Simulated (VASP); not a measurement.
# TbCuSi: equation of state with PBE

Crystal: TbCuSi.

```
CELL_PARAMETERS angstrom
4.07369 0.00000 0.00000
-2.03684 3.52792 0.00000
0.00000 0.00000 3.97709
ATOMIC_POSITIONS crystal
Tb 0.00000 0.00000 0.00000
Cu 0.33333 0.66667 0.50000
Si 0.66667 0.33333 0.50000
```

The cell comes from a database or a generator and needn't be the stable form of this composition.

| Quantity | Value |
| --- | --- |
| Program | VASP 6.6.1 |
| Task | equation of state |
| Functional | PBE |
| Potentials or basis | VASP PAW PBE potentials, release 64 (Tb, Cu, Si) |
| Cutoff | 520 eV |
| k mesh | 8 × 8 × 7 |
| Occupations | fermi-dirac, width 0.05 eV |
| Spin | collinear spin, ferromagnetic start |
| Starting moments | [6.0, 0.6, 0.0] μB |

- Equilibrium volume: 19.18 Å³/atom
- Bulk modulus at fixed shape and positions: 85 GPa
- Pressure derivative of the bulk modulus: 4.4 (rough: it moves with the points fitted)

Energy against volume, from the lowest point:
| volume (Å³/atom) | energy (meV/atom) |
| --- | --- |
| 17.909 | 25.22 |
| 18.290 | 11.80 |
| 18.671 | 3.57 |
| 19.052 | 0.00 |
| 19.433 | 0.61 |

All runs of the series together: 44 min on 1 thread of Intel(R) Xeon(R) Platinum 8259CL CPU @ 2.50GHz (Skylake/Cascade Lake), on a shared host.

Caveat: the magnetic or orbital state may not be the lowest; the cell was scaled at fixed shape and fractional positions, which overstates the stiffness of a crystal with free parameters, most of all of layers and chains; without U or exact exchange the f levels are misplaced, which can shift volumes. The state reached can hang on the start; a lower one may exist.
